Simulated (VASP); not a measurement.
# Gap of BiClO, level by level, part 4 of 6

How does the gap of BiClO depend on the functional? LASPH is on for some levels and off for others; the table marks which. The start is a cell from a database of measured crystal structures.

VASP 6.6.1, plane waves and PAW; the level of theory is named at each step.

Still holding for the runs below: Spin-orbit coupling is off here; with elements this heavy it splits and shifts levels by tenths of an eV or more.

So far, least gap on mesh and path (eV): step 2 (bands, level LDA, k 4×4×2) 2.48; step 3 (bands, level PBEsol, k 4×4×2) 2.52; step 4 (bands, level r2SCAN, k 4×4×2) 3.03; step 6 (bands, level AM05, k 4×4×2) 2.58.

## Step 8: Bands with HSE06, k 4×4×2

This step: HSE06; plane waves and PAW (Bi_d, Cl, O) (VASP 6.6.1).

HSE06 mixes in a quarter of exact exchange at short range, at far higher cost; in semiconductors this cures much of the gap error, while metals seldom gain.

File INCAR:

```
SYSTEM = BiClO
PREC = Accurate
ENCUT = 520
EDIFF = 1E-06
NELM = 100
ISMEAR = 0
SIGMA = 0.02
LREAL = .FALSE.
ALGO = Normal
LHFCALC = .TRUE.
AEXX = 0.25
GGA = PE
HFSCREEN = 0.2
LASPH = .TRUE.
NBANDS = 34
PRECFOCK = Fast
LORBIT = 11
LWAVE = .FALSE.
LCHARG = .FALSE.
KPAR = 4
```

File POSCAR:

```
BiClO
1.0
    3.8855100000      0.0000000000      0.0000000000
    0.0000000000      3.8855100000      0.0000000000
    0.0000000000      0.0000000000      7.3489000000
Bi Cl O
2 2 2
Direct
    0.5000000000      0.0000000000      0.3290400000
    0.0000000000      0.5000000000      0.6709600000
    0.0000000000      0.5000000000      0.1472000000
    0.5000000000      0.0000000000      0.8528000000
    0.0000000000      0.0000000000      0.5000000000
    0.5000000000      0.5000000000      0.5000000000
```

File KPOINTS:

```
Automatic mesh
0
Gamma
4 4 2
0 0 0
```

File KPOINTS_OPT:

```
Line mode
6
Line-mode
Reciprocal
  0.00000000   0.00000000   0.00000000 GAMMA
  0.00000000   0.50000000   0.00000000 X

  0.00000000   0.50000000   0.00000000 X
  0.50000000   0.50000000   0.00000000 M

  0.50000000   0.50000000   0.00000000 M
  0.00000000   0.00000000   0.00000000 GAMMA

  0.00000000   0.00000000   0.00000000 GAMMA
  0.00000000   0.00000000   0.50000000 Z

  0.00000000   0.00000000   0.50000000 Z
  0.00000000   0.50000000   0.50000000 R

  0.00000000   0.50000000   0.50000000 R
  0.50000000   0.50000000   0.50000000 A

  0.50000000   0.50000000   0.50000000 A
  0.00000000   0.00000000   0.50000000 Z

  0.00000000   0.50000000   0.00000000 X
  0.00000000   0.50000000   0.50000000 R

  0.50000000   0.50000000   0.00000000 M
  0.50000000   0.50000000   0.50000000 A
```

PAW data sets: Bi_d, Cl and O (PBE family, release 64).

The run starts from files that an earlier step left in the folder.

Launch:

```console
> mpirun -np 8 vasp_std
```

Numbers of over 12 decimals in the logs are rounded to 6 here.

What it wrote:

```text
[banner, memory and clock lines left out]
running    8 mpi-ranks, on    1 nodes
[...]
|                                                                             |
|           W    W    AA    RRRRR   N    N  II  N    N   GGGG   !!!           |
|           W    W   A  A   R    R  NN   N  II  NN   N  G    G  !!!           |
|           W    W  A    A  R    R  N N  N  II  N N  N  G       !!!           |
|           W WW W  AAAAAA  RRRRR   N  N N  II  N  N N  G  GGG   !            |
|           WW  WW  A    A  R   R   N   NN  II  N   NN  G    G                |
|           W    W  A    A  R    R  N    N  II  N    N   GGGG   !!!           |
|                                                                             |
|     For optimal performance we recommend to set                             |
|       NCORE = 2 up to number-of-cores-per-socket                            |
|     NCORE specifies how many cores store one orbital (NPAR=cpu/NCORE).      |
|     This setting can greatly improve the performance of VASP for DFT.       |
[...]
1 F= -.35946022E+02 E0= -.35946022E+02  d E =-.221601E-30
 Start KPOINTS_OPT (optional k-point list driver)
k-point batch [1-12\54]
       N       E                     dE             ncg
DAV:   1     0.389312986385E+04   -0.11488E+05      816
DAV:   2    -0.412405690012E+04   -0.80172E+04      848
DAV:   3    -0.550427750526E+04   -0.13802E+04      956
DAV:   4    -0.562066813229E+04   -0.11639E+03      960
DAV:   5    -0.562492202027E+04   -0.42539E+01     1094
DAV:   6    -0.562503370718E+04   -0.11169E+00     1100
DAV:   7    -0.562503659364E+04   -0.28865E-02     1168
DAV:   8    -0.562503665144E+04   -0.57798E-04      998
DAV:   9    -0.562503665223E+04   -0.78992E-06      662
[...]
k-point batch [49-54\54]
       N       E                     dE             ncg
DAV:   1     0.114213881218E+05   -0.10219E+05      416
DAV:   2     0.740309439362E+04   -0.40183E+04      448
DAV:   3     0.676419563000E+04   -0.63890E+03      484
DAV:   4     0.672051839520E+04   -0.43677E+02      456
DAV:   5     0.671899637156E+04   -0.15220E+01      536
DAV:   6     0.671895296675E+04   -0.43405E-01      572
DAV:   7     0.671895222088E+04   -0.74588E-03      540
DAV:   8     0.671895221080E+04   -0.10075E-04      546
DAV:   9     0.671895221062E+04   -0.18124E-06      330
```

It took 11 min on 8 MPI ranks of Intel Xeon 6975P-C (Granite Rapids), shared host; peak memory 2.9 GiB; 90 min of CPU time.

OUTCAR, selected parts (step 8):

```text
 POSITION                                       TOTAL-FORCE (eV/Angst)
 -----------------------------------------------------------------------------------
      1.94276      0.00000      2.41808         0.000000      0.000000      0.182353
      0.00000      1.94276      4.93082        -0.000000      0.000000     -0.182353
      0.00000      1.94276      1.08176        -0.000000      0.000000      0.082956
      1.94276      0.00000      6.26714         0.000000      0.000000     -0.082956
      0.00000      0.00000      3.67445         0.000000      0.000000      0.000000
      1.94276      1.94276      3.67445         0.000000      0.000000      0.000000
 -----------------------------------------------------------------------------------
    total drift:                               -0.000001     -0.000004     -0.000001

  FREE ENERGIE OF THE ION-ELECTRON SYSTEM (eV)
  ---------------------------------------------------
  free  energy   TOTEN  =       -35.9460218853 eV

  energy  without entropy=      -35.9460218853  energy(sigma->0) =      -35.94602189

[... 1 part as in an earlier step ...]

[... 2 further parts left out ...]
[key lines of the parts left out:]
E-fermi :   4.1422
```

The k-mesh is coarse for exact exchange; levels may shift by about 0.1 eV on a finer one.

Electronic bands along the path, in eV, zero at the valence-band top; v1 is the highest filled band, c1 the lowest empty one:

| point | v4 | v3 | v2 | v1 | c1 | c2 | c3 | c4 |
| --- | --- | --- | --- | --- | --- | --- | --- | --- |
| Γ | -1.32 | -1.32 | -1.20 | -0.84 | 4.15 | 4.85 | 6.52 | 6.52 |
| 0.60 of the way | -1.26 | -0.80 | -0.30 | -0.27 | 5.54 | 6.14 | 6.19 | 6.25 |
| X | -1.20 | -1.20 | -0.10 | -0.10 | 5.72 | 5.72 | 6.40 | 6.40 |
| 0.60 of the way | -1.30 | -1.30 | -0.91 | -0.91 | 5.56 | 5.56 | 6.82 | 6.82 |
| M | -0.99 | -0.99 | -0.93 | -0.93 | 5.20 | 5.20 | 7.12 | 7.12 |
| 0.60 of the way | -1.12 | -0.78 | -0.46 | -0.41 | 5.11 | 5.86 | 6.03 | 7.13 |
| Γ | -1.32 | -1.32 | -1.20 | -0.84 | 4.15 | 4.85 | 6.52 | 6.52 |
| 0.40 of the way | -1.20 | -1.20 | -1.02 | -0.69 | 3.96 | 4.59 | 6.53 | 6.53 |
| Z | -1.02 | -1.02 | -0.54 | -0.54 | 3.62 | 4.07 | 6.55 | 6.55 |
| 0.40 of the way | -1.24 | -1.03 | -0.67 | -0.29 | 4.70 | 5.08 | 6.46 | 6.50 |
| R | -0.95 | -0.95 | -0.11 | -0.11 | 5.50 | 5.50 | 6.49 | 6.49 |
| 0.40 of the way | -1.10 | -1.10 | -0.56 | -0.56 | 5.17 | 5.17 | 6.85 | 6.85 |
| A | -1.70 | -1.70 | -0.99 | -0.99 | 5.59 | 5.59 | 7.38 | 7.38 |
| 0.40 of the way | -1.28 | -1.20 | -0.97 | -0.47 | 4.42 | 6.36 | 6.44 | 7.07 |
| Z | -1.02 | -1.02 | -0.54 | -0.54 | 3.62 | 4.07 | 6.55 | 6.55 |
| jump to X | -1.20 | -1.20 | -0.10 | -0.10 | 5.72 | 5.72 | 6.40 | 6.40 |
| 0.40 of the way | -1.10 | -1.10 | -0.10 | -0.10 | 5.64 | 5.64 | 6.43 | 6.43 |
| R | -0.95 | -0.95 | -0.11 | -0.11 | 5.50 | 5.50 | 6.49 | 6.49 |
| jump to M | -0.99 | -0.99 | -0.93 | -0.93 | 5.20 | 5.20 | 7.12 | 7.12 |
| 0.40 of the way | -1.15 | -1.15 | -0.99 | -0.99 | 5.33 | 5.33 | 7.21 | 7.21 |
| A | -1.70 | -1.70 | -0.99 | -0.99 | 5.59 | 5.59 | 7.38 | 7.38 |

Of the projections kept (Bi, Cl, O), the largest for each band there; the rest of the weight can lie on other orbitals:

| point | v4 | v3 | v2 | v1 | c1 | c2 | c3 | c4 |
| --- | --- | --- | --- | --- | --- | --- | --- | --- |
| Γ | Cl 0.75 | Cl 0.75 | Cl 0.58 | O 0.43 | Bi 0.76 | Bi 0.75 | Bi 0.77 | Bi 0.77 |
| X | Cl 0.72 | Cl 0.72 | Cl 0.41 | Cl 0.41 | Bi 0.59 | Bi 0.59 | Bi 0.83 | Bi 0.83 |
| M | O 0.98 | O 0.98 | Cl 0.69 | Cl 0.69 | Bi 0.70 | Bi 0.70 | Bi 0.71 | Bi 0.71 |
| Γ | Cl 0.75 | Cl 0.75 | Cl 0.58 | O 0.43 | Bi 0.76 | Bi 0.75 | Bi 0.77 | Bi 0.77 |
| Z | Cl 0.90 | Cl 0.90 | O 0.65 | Cl 0.87 | Bi 0.81 | Bi 0.87 | Bi 0.81 | Bi 0.81 |
| R | Cl 0.60 | Cl 0.60 | Cl 0.47 | Cl 0.47 | Bi 0.62 | Bi 0.62 | Bi 0.81 | Bi 0.81 |

The gap is 3.62 eV, indirect. Against LDA that is +1.14 eV; this run took 15 times the core time, on fewer points of the path.

## Step 9: Bands with r2SCANh, k 4×4×2

This step: r2SCANh; plane waves and PAW (Bi_d, Cl, O) (VASP 6.6.1).

r2SCANh replaces a tenth of the r2SCAN exchange by exact exchange.

Edit INCAR of step 8 so:

```diff
@@ -10,5 +10,4 @@
 LHFCALC = .TRUE.
-AEXX = 0.25
-GGA = PE
-HFSCREEN = 0.2
+AEXX = 0.1
+METAGGA = R2SCAN
 LASPH = .TRUE.
@@ -16,2 +15,3 @@
 PRECFOCK = Fast
+HFRCUT = -1
 LORBIT = 11
```

POSCAR is that of step 8.

KPOINTS is that of step 8.

KPOINTS_OPT is that of step 8.

Launch:

```console
> mpirun -np 8 vasp_std
```

What it wrote:

```text
[banner, memory and clock lines left out]
running    8 mpi-ranks, on    1 nodes
[...]
[... a notice as in an earlier step ...]

 [... a notice as in an earlier step ...]

 LDA part: xc-table for (None), standard interpolation
 found WAVECAR, reading the header
 POSCAR, INCAR and KPOINTS ok, starting setup
[...]
HFRCUT set to (new)   9.463677
 reading WAVECAR
 the WAVECAR file was read successfully
 initial charge from wavefunction
 entering main loop
       N       E                     dE             d eps       ncg     rms          rms(c)
DAV:   1    -0.141683805002E+03   -0.14168E+03   -0.16408E+00   834   0.122E+01    0.237E+00
DAV:   2    -0.141628534857E+03    0.55270E-01   -0.18900E-01   962   0.374E+00    0.142E+00
DAV:   3    -0.141626588036E+03    0.19468E-02   -0.70611E-02   934   0.161E+00    0.862E-01
DAV:   4    -0.141624921321E+03    0.16667E-02   -0.81308E-03  1048   0.829E-01    0.505E-01
[...]
DAV:   9    -0.141625140717E+03   -0.31840E-05   -0.93208E-06   838   0.241E-02    0.372E-02
[...]
1 F= -.14162514E+03 E0= -.14162514E+03  d E =-.370070E-19
 Start KPOINTS_OPT (optional k-point list driver)
k-point batch [1-12\54]
       N       E                     dE             ncg
DAV:   1     0.380971079488E+04   -0.11571E+05      816
DAV:   2    -0.406093751099E+04   -0.78706E+04      856
DAV:   3    -0.533590841436E+04   -0.12750E+04     1010
DAV:   4    -0.541453176315E+04   -0.78623E+02      936
DAV:   5    -0.541720934342E+04   -0.26776E+01     1174
DAV:   6    -0.541726792920E+04   -0.58586E-01     1078
DAV:   7    -0.541726904731E+04   -0.11181E-02     1170
DAV:   8    -0.541726908748E+04   -0.40170E-04     1048
DAV:   9    -0.541726908801E+04   -0.52851E-06      672
[...]
k-point batch [49-54\54]
       N       E                     dE             ncg
DAV:   1     0.113951282526E+05   -0.10246E+05      416
DAV:   2     0.743959214828E+04   -0.39555E+04      448
DAV:   3     0.685706559637E+04   -0.58253E+03      476
DAV:   4     0.682525788774E+04   -0.31808E+02      464
DAV:   5     0.682412911335E+04   -0.11288E+01      558
DAV:   6     0.682410107649E+04   -0.28037E-01      558
DAV:   7     0.682410068420E+04   -0.39228E-03      558
DAV:   8     0.682410067690E+04   -0.73022E-05      534
DAV:   9     0.682410067678E+04   -0.11895E-06      326
```

The job ended after 12 min (8 MPI ranks; peak memory 2.2 GiB).

From OUTCAR (step 9):

```text
 POSITION                                       TOTAL-FORCE (eV/Angst)
 -----------------------------------------------------------------------------------
      1.94276      0.00000      2.41808        -0.000000      0.000000      0.101836
      0.00000      1.94276      4.93082        -0.000000     -0.000000     -0.101836
      0.00000      1.94276      1.08176         0.000000      0.000000      0.057056
      1.94276      0.00000      6.26714        -0.000000      0.000000     -0.057056
      0.00000      0.00000      3.67445         0.000000     -0.000000      0.000000
      1.94276      1.94276      3.67445        -0.000000     -0.000000      0.000000
 -----------------------------------------------------------------------------------
    total drift:                                0.000000     -0.000004     -0.000000

  FREE ENERGIE OF THE ION-ELECTRON SYSTEM (eV)
  ---------------------------------------------------
  free  energy   TOTEN  =      -141.6251426839 eV

  energy  without entropy=     -141.6251426839  energy(sigma->0) =     -141.62514268

[... 2 parts as in an earlier step ...]

[... 1 further part left out ...]
[key lines of the parts left out:]
E-fermi :   4.1624
```

The k-mesh is coarse for unscreened exact exchange, which converges slowly with it.

The electronic bands at the labelled points (eV, zero at the valence-band top; v1 is the highest filled band, c1 the lowest empty one):

| point | v4 | v3 | v2 | v1 | c1 | c2 | c3 | c4 |
| --- | --- | --- | --- | --- | --- | --- | --- | --- |
| Γ | -1.25 | -1.25 | -1.11 | -0.81 | 4.18 | 4.86 | 6.53 | 6.53 |
| 0.60 of the way | -1.20 | -0.73 | -0.30 | -0.26 | 5.58 | 6.15 | 6.16 | 6.22 |
| X | -1.11 | -1.11 | -0.10 | -0.10 | 5.75 | 5.75 | 6.40 | 6.40 |
| 0.60 of the way | -1.22 | -1.22 | -0.85 | -0.85 | 5.59 | 5.59 | 6.81 | 6.81 |
| M | -0.88 | -0.88 | -0.87 | -0.87 | 5.23 | 5.23 | 7.11 | 7.11 |
| 0.60 of the way | -1.05 | -0.71 | -0.43 | -0.40 | 5.14 | 5.87 | 6.00 | 7.13 |
| Γ | -1.25 | -1.25 | -1.11 | -0.81 | 4.18 | 4.86 | 6.53 | 6.53 |
| 0.40 of the way | -1.14 | -1.14 | -0.94 | -0.66 | 3.99 | 4.60 | 6.53 | 6.53 |
| Z | -0.96 | -0.96 | -0.50 | -0.49 | 3.64 | 4.11 | 6.55 | 6.55 |
| 0.40 of the way | -1.17 | -0.97 | -0.63 | -0.27 | 4.71 | 5.10 | 6.46 | 6.50 |
| R | -0.88 | -0.88 | -0.10 | -0.10 | 5.55 | 5.55 | 6.49 | 6.49 |
| 0.40 of the way | -1.02 | -1.02 | -0.53 | -0.53 | 5.21 | 5.21 | 6.82 | 6.82 |
| A | -1.61 | -1.61 | -0.88 | -0.88 | 5.62 | 5.62 | 7.34 | 7.34 |
| 0.40 of the way | -1.23 | -1.08 | -0.91 | -0.44 | 4.47 | 6.33 | 6.45 | 7.04 |
| Z | -0.96 | -0.96 | -0.50 | -0.49 | 3.64 | 4.11 | 6.55 | 6.55 |
| jump to X | -1.11 | -1.11 | -0.10 | -0.10 | 5.75 | 5.75 | 6.40 | 6.40 |
| 0.40 of the way | -1.02 | -1.02 | -0.10 | -0.10 | 5.68 | 5.68 | 6.43 | 6.43 |
| R | -0.88 | -0.88 | -0.10 | -0.10 | 5.55 | 5.55 | 6.49 | 6.49 |
| jump to M | -0.88 | -0.88 | -0.87 | -0.87 | 5.23 | 5.23 | 7.11 | 7.11 |
| 0.40 of the way | -1.09 | -1.09 | -0.88 | -0.88 | 5.36 | 5.36 | 7.19 | 7.19 |
| A | -1.61 | -1.61 | -0.88 | -0.88 | 5.62 | 5.62 | 7.34 | 7.34 |

Of the projections kept (Bi, Cl, O), the largest for each band there; the rest of the weight can lie on other orbitals:

| point | v4 | v3 | v2 | v1 | c1 | c2 | c3 | c4 |
| --- | --- | --- | --- | --- | --- | --- | --- | --- |
| Γ | Cl 0.71 | Cl 0.71 | Cl 0.59 | O 0.46 | Bi 0.77 | Bi 0.75 | Bi 0.77 | Bi 0.77 |
| X | Cl 0.72 | Cl 0.72 | Cl 0.42 | Cl 0.42 | Bi 0.59 | Bi 0.59 | Bi 0.82 | Bi 0.82 |
| M | O 0.98 | O 0.98 | Cl 0.70 | Cl 0.70 | Bi 0.70 | Bi 0.70 | Bi 0.70 | Bi 0.70 |
| Γ | Cl 0.71 | Cl 0.71 | Cl 0.59 | O 0.46 | Bi 0.77 | Bi 0.75 | Bi 0.77 | Bi 0.77 |
| Z | Cl 0.90 | Cl 0.90 | Cl 0.88 | O 0.66 | Bi 0.81 | Bi 0.88 | Bi 0.80 | Bi 0.80 |
| R | Cl 0.58 | Cl 0.58 | Cl 0.48 | Cl 0.48 | Bi 0.62 | Bi 0.62 | Bi 0.81 | Bi 0.81 |

The gap is 3.64 eV, indirect. Against LDA that is +1.17 eV; this run took 17 times the core time, on fewer points of the path.

[end of part 4 of 6]

[Lines on the potential files, build, host, timing and source positions are cut from VASP's logs without a mark.]

[Logs are printed without paths, hosts, clocks, repeated set-up lines and the standing remarks that a program may print on its own settings, such as how far it seeks lower states.]

[Hosts, paths, dates, database ids (printed as entryN), source tags and the programs' standing remarks are cut or masked in the printed files.]

[A measured line is paired with the nearest computed mode of its activity, which favours agreement.]

[In band tables of VASP the shares of atoms and orbitals are scaled to a sum of 1 inside the atoms' spheres.]
